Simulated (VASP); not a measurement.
Crystal: CaMg3O4.

```
Ca Mg O
1.0
     4.44602    0.00000    0.00000
     0.00000    4.44602    0.00000
     0.00000    0.00000    4.44602
Ca Mg O
1 3 4
Cartesian
  0.0000 0.0000 0.0000
  0.0000 2.2230 2.2230
  2.2230 0.0000 2.2230
  2.2230 2.2230 0.0000
  2.2230 0.0000 0.0000
  2.2230 2.2230 2.2230
  0.0000 0.0000 2.2230
  0.0000 2.2230 0.0000
```

```yaml
Program: VASP 6.6.1
Task: relaxation of cell and atoms
Functional: PBEsol
Potentials_or_basis: VASP PAW PBE potentials, release 64 (Ca_sv, Mg, O)
Cutoff: 600 eV
k_mesh: 6 × 6 × 6
Occupations: gaussian, width 0.02 eV
Spin: no spin polarisation
```

At the start: pressure -4.4 GPa; volume 10.99 Å³/atom.

**Question.** Where does the relaxation end?

**Answer.** Over 3 steps the energy falls by 5.0 meV/atom and the volume is 10.63 Å³/atom (-3.2 %); space group Pm-3m (No. 221, to 0.1 Å) before and after.

The path:
```csv
step,energy change (eV),largest force (eV/Å),pressure (GPa),volume (Å³)
1,0.0000,0.0000,-4.38,87.88
2,-0.0355,0.0000,1.59,84.12
3,-0.0400,0.0000,0.01,85.04
```

Final structure:
```yaml
crystal:
  lattice:
    - [4.39747, 0.00000, 0.00000]
    - [0.00000, 4.39747, 0.00000]
    - [0.00000, 0.00000, 4.39747]
  atoms:
    - { symbol: Ca, position: [0.00000, 0.00000, 0.00000] }
    - { symbol: Mg, position: [0.00000, 0.50000, 0.50000] }
    - { symbol: Mg, position: [0.50000, 0.00000, 0.50000] }
    - { symbol: Mg, position: [0.50000, 0.50000, 0.00000] }
    - { symbol: O, position: [0.50000, 0.00000, 0.00000] }
    - { symbol: O, position: [0.50000, 0.50000, 0.50000] }
    - { symbol: O, position: [0.00000, 0.00000, 0.50000] }
    - { symbol: O, position: [0.00000, 0.50000, 0.00000] }
```

Caveat: the PAW data sets were made with another functional, which shifts forces and pressure a little.

Cost: the PBEsol cell relaxation behind this (8 atoms in its input) took 1.7 min (wall time) on one MPI rank of Intel Xeon Platinum 8259CL (Skylake/Cascade Lake). Launch command: `mpirun -np 1 vasp_std > vasp.out`. The host was shared, so the time is rough.
